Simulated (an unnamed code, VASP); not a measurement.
# SnS2: VASP beside the unnamed code, part 3 of 3

Wanted: the spread between two codes on one cell, functional and k mesh.

VASP 6.6.1 and the unnamed code.

So far: Starting point; the unnamed code: zone-centre phonons, PBE; VASP: zone-centre phonons, PBE.

### 3. VASP: zone-centre phonons, PBE (continued)

Level of this step: PBE; plane waves and PAW (Sn_d, S) (VASP).

Numbers of over 12 decimals in the logs are rounded to 6 here.

Parts of OUTCAR (step 3):

```text
ion  position               nearest neighbor table
   1  0.000  0.000  0.000-   2 2.60   3 2.60   2 2.60   3 2.60   2 2.60   3 2.60
   2  0.667  0.333  0.784-   1 2.60   1 2.60   1 2.60
   3  0.333  0.667  0.216-   1 2.60   1 2.60   1 2.60

  LATTYP: Found a hexagonal cell.
 ALAT       =     3.7000707265
 C/A-ratio  =     1.8484911166

 Subroutine GETGRP returns: Found 12 space group operations
 (whereof 12 operations were pure point group operations)

The static configuration has the point symmetry D_3d.

 Found     72 irreducible k-points:

   k-points           NKPTS =     72   k-points in BZ     NKDIM =     72   number of bands    NBANDS=     19

   dimension x,y,z NGX =    28 NGY =   28 NGZ =   48
   dimension x,y,z NGXF=    56 NGYF=   56 NGZF=   96

   ENCUT  =  450.0 eV  33.07 Ry    5.75 a.u.   6.40  6.40 11.83*2*pi/ulx,y,z

   NELECT =      26.0000    total number of electrons

 k-points in reciprocal lattice and weights: Automatic mesh
   0.00000000  0.00000000  0.00000000       0.002
   0.10000000 -0.00000000  0.00000000       0.010
   0.20000000 -0.00000000  0.00000000       0.010
   0.30000000 -0.00000000  0.00000000       0.010
   0.40000000 -0.00000000  0.00000000       0.010
   0.50000000 -0.00000000  0.00000000       0.005
   0.10000000  0.10000000  0.00000000       0.010
   0.20000000  0.10000000  0.00000000       0.020
   0.30000000  0.10000000  0.00000000       0.020
[...]
0.40000000  0.20000000  0.50000000       0.010
   0.30000000  0.30000000  0.50000000       0.010

 average (electrostatic) potential at core
       1-103.6701       2 -87.5795       3 -87.5795

  Total        0.0059357      0.0059357      0.0005974      0.0000000     -0.0000000      0.0000000
  in kB        0.1172755      0.1172755      0.0118028      0.0000000     -0.0000000      0.0000000
  external PRESSURE =       0.0821180 kB  Pullay stress =       0.0000000 kB

  energy-cutoff  :      450.00
  volume of cell :       81.09
      direct lattice vectors                 reciprocal lattice vectors
     3.700070726  0.000000000  0.000000000     0.270265104  0.156037631  0.000000000
    -1.850035363  3.204355245  0.000000000     0.000000000  0.312075261  0.000000000
     0.000000000  0.000000000  6.839547869     0.000000000  0.000000000  0.146208495

 POSITION                                       TOTAL-FORCE (eV/Angst)
 -----------------------------------------------------------------------------------
      0.00000      0.00000      0.00000        -0.000000      0.000000      0.000000
      1.85004      1.06812      5.36113         0.000000      0.000000      0.001604
     -0.00000      2.13624      1.47841        -0.000000     -0.000000     -0.001604
 -----------------------------------------------------------------------------------
    total drift:                                0.000000      0.000000      0.000000

 MACROSCOPIC STATIC DIELECTRIC TENSOR (including local field effects in DFT)
 ------------------------------------------------------
           7.187467     0.000000    -0.000000
           0.000000     7.187467     0.000000
           0.000000     0.000000     3.456141
 ------------------------------------------------------

 PIEZOELECTRIC TENSOR (including local field effects)  for field in x, y, z        (C/m^2)
          XX          YY          ZZ          XY          YZ          ZX
  --------------------------------------------------------------------------------
  x     0.00000     0.00000     0.00000     0.00000     0.00000     0.00000
  y     0.00000     0.00000     0.00000     0.00000     0.00000     0.00000
  z     0.00000     0.00000     0.00000     0.00000     0.00000     0.00000

 BORN EFFECTIVE CHARGES (including local field effects) (in |e|, cummulative output)
 ---------------------------------------------------------------------------------
 ion    1
    1     4.88109     0.00000    -0.00000
    2     0.00000     4.88109    -0.00000
    3     0.00000     0.00000     1.20187
 ion    2
    1    -2.44055    -0.00000     0.00000
    2    -0.00000    -2.44055     0.00000
    3     0.00000     0.00000    -0.60093
 ion    3
    1    -2.44055    -0.00000     0.00000
    2    -0.00000    -2.44055     0.00000
    3     0.00000     0.00000    -0.60093

 Eigenvectors and eigenvalues of the dynamical matrix
 ----------------------------------------------------

   1 f  =   10.053632 THz    63.168833 2PiTHz  335.353068 cm-1    41.578463 meV
             X         Y         Z           dx          dy          dz
      0.000000  0.000000  0.000000    -0.000000   -0.000000   -0.592844
      1.850035  1.068118  5.361134    -0.000000   -0.000000    0.569446
     -0.000000  2.136237  1.478413     0.000000    0.000000    0.569446

   2 f  =    8.866281 THz    55.708486 2PiTHz  295.747297 cm-1    36.667975 meV
             X         Y         Z           dx          dy          dz
      0.000000  0.000000  0.000000    -0.000000   -0.000000    0.000000
      1.850035  1.068118  5.361134    -0.000000   -0.000000    0.707107
     -0.000000  2.136237  1.478413     0.000000    0.000000   -0.707107

   3 f  =    5.800178 THz    36.443591 2PiTHz  193.473102 cm-1    23.987597 meV
             X         Y         Z           dx          dy          dz
      0.000000  0.000000  0.000000     0.222062    0.550230    0.000000
      1.850035  1.068118  5.361134    -0.213016   -0.527818    0.000000
     -0.000000  2.136237  1.478413    -0.213016   -0.527818    0.000000

   4 f  =    5.800178 THz    36.443591 2PiTHz  193.473102 cm-1    23.987597 meV
             X         Y         Z           dx          dy          dz
      0.000000  0.000000  0.000000    -0.550230    0.222062    0.000000
      1.850035  1.068118  5.361134     0.527818   -0.213016    0.000000
     -0.000000  2.136237  1.478413     0.527818   -0.213016    0.000000

   5 f  =    5.623116 THz    35.331080 2PiTHz  187.566958 cm-1    23.255329 meV
             X         Y         Z           dx          dy          dz
      0.000000  0.000000  0.000000     0.000000    0.000000    0.000000
      1.850035  1.068118  5.361134     0.264632    0.655721    0.000000
     -0.000000  2.136237  1.478413    -0.264632   -0.655721    0.000000

   6 f  =    5.623116 THz    35.331080 2PiTHz  187.566958 cm-1    23.255329 meV
             X         Y         Z           dx          dy          dz
      0.000000  0.000000  0.000000     0.000000   -0.000000   -0.000000
      1.850035  1.068118  5.361134     0.655721   -0.264632   -0.000000
     -0.000000  2.136237  1.478413    -0.655721    0.264632   -0.000000

   7 f/i=    0.007505 THz     0.047156 2PiTHz    0.250343 cm-1     0.031039 meV
             X         Y         Z           dx          dy          dz
      0.000000  0.000000  0.000000     0.000000   -0.000000    0.805318
      1.850035  1.068118  5.361134     0.000000   -0.000000    0.419204
     -0.000000  2.136237  1.478413     0.000000   -0.000000    0.419204

   8 f/i=    0.007982 THz     0.050151 2PiTHz    0.266246 cm-1     0.033010 meV
             X         Y         Z           dx          dy          dz
      0.000000  0.000000  0.000000    -0.785958   -0.173794    0.000000
      1.850035  1.068118  5.361134    -0.409666   -0.090587    0.000000
     -0.000000  2.136237  1.478413    -0.409666   -0.090587    0.000000

   9 f/i=    0.007982 THz     0.050151 2PiTHz    0.266246 cm-1     0.033010 meV
             X         Y         Z           dx          dy          dz
      0.000000  0.000000  0.000000     0.173794   -0.785958   -0.000000
      1.850035  1.068118  5.361134     0.090587   -0.409666   -0.000000
     -0.000000  2.136237  1.478413     0.090587   -0.409666   -0.000000

 MACROSCOPIC STATIC DIELECTRIC TENSOR IONIC CONTRIBUTION
 ------------------------------------------------------
           9.258974     0.000000     0.000000
           0.000000     9.258974     0.000000
           0.000000     0.000000     0.187000
 ------------------------------------------------------

 ELASTIC MODULI CONTR FROM IONIC RELAXATION (kBar)
 Direction    XX          YY          ZZ          XY          YZ          ZX
 --------------------------------------------------------------------------------
 XX        -161.7943   -161.4807   -373.8692     -0.0000      6.3642      0.0000
 YY        -161.4807   -161.7943   -373.8692     -0.0000     -6.3642     -0.0000
 ZZ        -373.8692   -373.8692   -864.7631     -0.0000     -0.0000      0.0000
 XY          -0.0000     -0.0000     -0.0000     -0.1568     -0.0000      7.9551
 YZ           6.3642     -6.3642     -0.0000     -0.0000   -258.3529     -0.0000
 ZX           0.0000     -0.0000      0.0000      7.9551     -0.0000   -403.6601
 --------------------------------------------------------------------------------

 PIEZOELECTRIC TENSOR IONIC CONTR  for field in x, y, z        (C/m^2)
          XX          YY          ZZ          XY          YZ          ZX
  --------------------------------------------------------------------------------
  x    -0.00000    -0.00000    -0.00000    -0.00000     0.00000     0.00000
  y     0.00000     0.00000     0.00000     0.00000     0.00000    -0.00000
  z     0.00000    -0.00000     0.00000    -0.00000     0.00000     0.00000
```

The gap is read on the k-mesh alone, so it is an upper bound where the band edges lie off the mesh. Energies printed during the response cycles are not total energies of the cell. The dielectric response converges more slowly with the mesh than energies do, so tensor and charges may still move on a finer one.

### 4. Comparison

Known differences besides the PAW data sets themselves: the cutoff is 420 eV in the unnamed code and 450 eV in VASP; VASP leaves aspherical gradient terms in its spheres out (LASPH is not set), the unnamed code keeps them. Total energies have different zeros and are not compared.

Both answers:

```tsv
quantity	unnamed code	VASP	difference
ε∞ xx	7.29	7.19	+1.40 %
ε∞ yy	7.29	7.19	+1.40 %
ε∞ zz	3.46	3.46	+0.13 %
Born charge of Sn1 (mean of the diagonal) (e)	3.66	3.65	+0.01
Born charge of S2 (mean of the diagonal) (e)	-1.83	-1.83	0.00
mode 4 to 5 (cm⁻¹)	188.4	187.6	+0.44 %
mode 6 to 7 (cm⁻¹)	194.0	193.5	+0.29 %
mode 8 (cm⁻¹)	295.5	295.7	-0.08 %
mode 9 (cm⁻¹)	334.4	335.4	-0.28 %
```

### 5. What came out

| Quantity | Value |
| --- | --- |
| difference in mode 4 to 5 (zone-centre phonons, PBE) | 0.44 % |
| difference in ε∞ xx (zone-centre phonons, PBE) | +1.4 % |

In words: The difference in mode 4 to 5 is 0.44 % (zone-centre phonons, PBE), within the 3 % picked in this series as the mark of a large difference. Among the rows given in per cent, the largest difference of the zone-centre phonons, PBE pair is in ε∞ xx, +1.4 %; the dielectric tensor converges slowly with the mesh, which the unnamed code refines and VASP takes as typed. Differences of this kind measure data sets and numerical settings, not the functional's error against experiment.

What the underlying runs cost (PBE, SnS2, 3 atoms, k-mesh 10×10×6):

| program | run | cutoff | hardware | wall time |
| --- | --- | --- | --- | --- |
| VASP | DFPT phonons and dielectric response | 450 eV | 4 MPI ranks of AMD EPYC 7R43 (Zen 3), shared host | not given |
| unnamed code | DFPT phonons | 420 eV | 4 threads of Arm Neoverse N1, overloaded host | 29 min |

[Lines on the potential files, build, host, timing and source positions are cut from VASP's logs without a mark.]

[Logs are printed without paths, hosts, clocks, repeated set-up lines and the standing remarks that a program may print on its own settings, such as how far it seeks lower states.]

[Hosts, paths, dates, database ids (printed as entryN), source tags and the programs' standing remarks are cut or masked in the printed files.]
